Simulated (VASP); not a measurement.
Input of a VASP 6.6.1 run:

The input INCAR:

```
PREC = Accurate ; ENCUT = 520
EDIFF = 1E-7 ; ISMEAR = -1
SIGMA = 0.05 ; LREAL = False
LASPH = True ; NELM = 100
ALGO = Normal ; ISIF = 2
LWAVE = False ; LCHARG = False
GGA = PS ; NBANDS = 32
```

Contents of KPOINTS:

```
regular mesh
0
Gamma
  10 10 10
```

The input POSCAR:

```
NbZn3
1.0
    3.9208427111      0.0000000000      0.0000000000
    0.0000000000      3.9208427111      0.0000000000
    0.0000000000      0.0000000000      3.9208427111
Nb Zn
1 3
Direct
    0.0000000000      0.0000000000      0.0000000000
    0.0000000000      0.5000000000      0.5000000000
    0.5000000000      0.0000000000      0.5000000000
    0.5000000000      0.5000000000      0.0000000000
```

Potentials or basis: VASP PAW PBE potentials, release 64 (Nb_sv, Zn).

Command:

```sh
$ cat potpaw_PBE.64/Nb_sv/POTCAR potpaw_PBE.64/Zn/POTCAR > POTCAR
$ mpirun -np 1 vasp_std > vasp.out
```

Q: Predict the pressure.

A: -4.0 GPa.

Q: Predict the band gap on the k mesh.

A: Zero (an odd number of electrons rules out a gap without spin polarisation).

Caveat: the cell stands under tension; the PAW data sets were made with another functional, which shifts forces and pressure a little.

Run time: a run of the PBEsol single point behind this (4 atoms in its input) took 2.4 min of wall time on one MPI rank of Intel Xeon Platinum 8488C (Sapphire Rapids). The host was shared with other jobs.
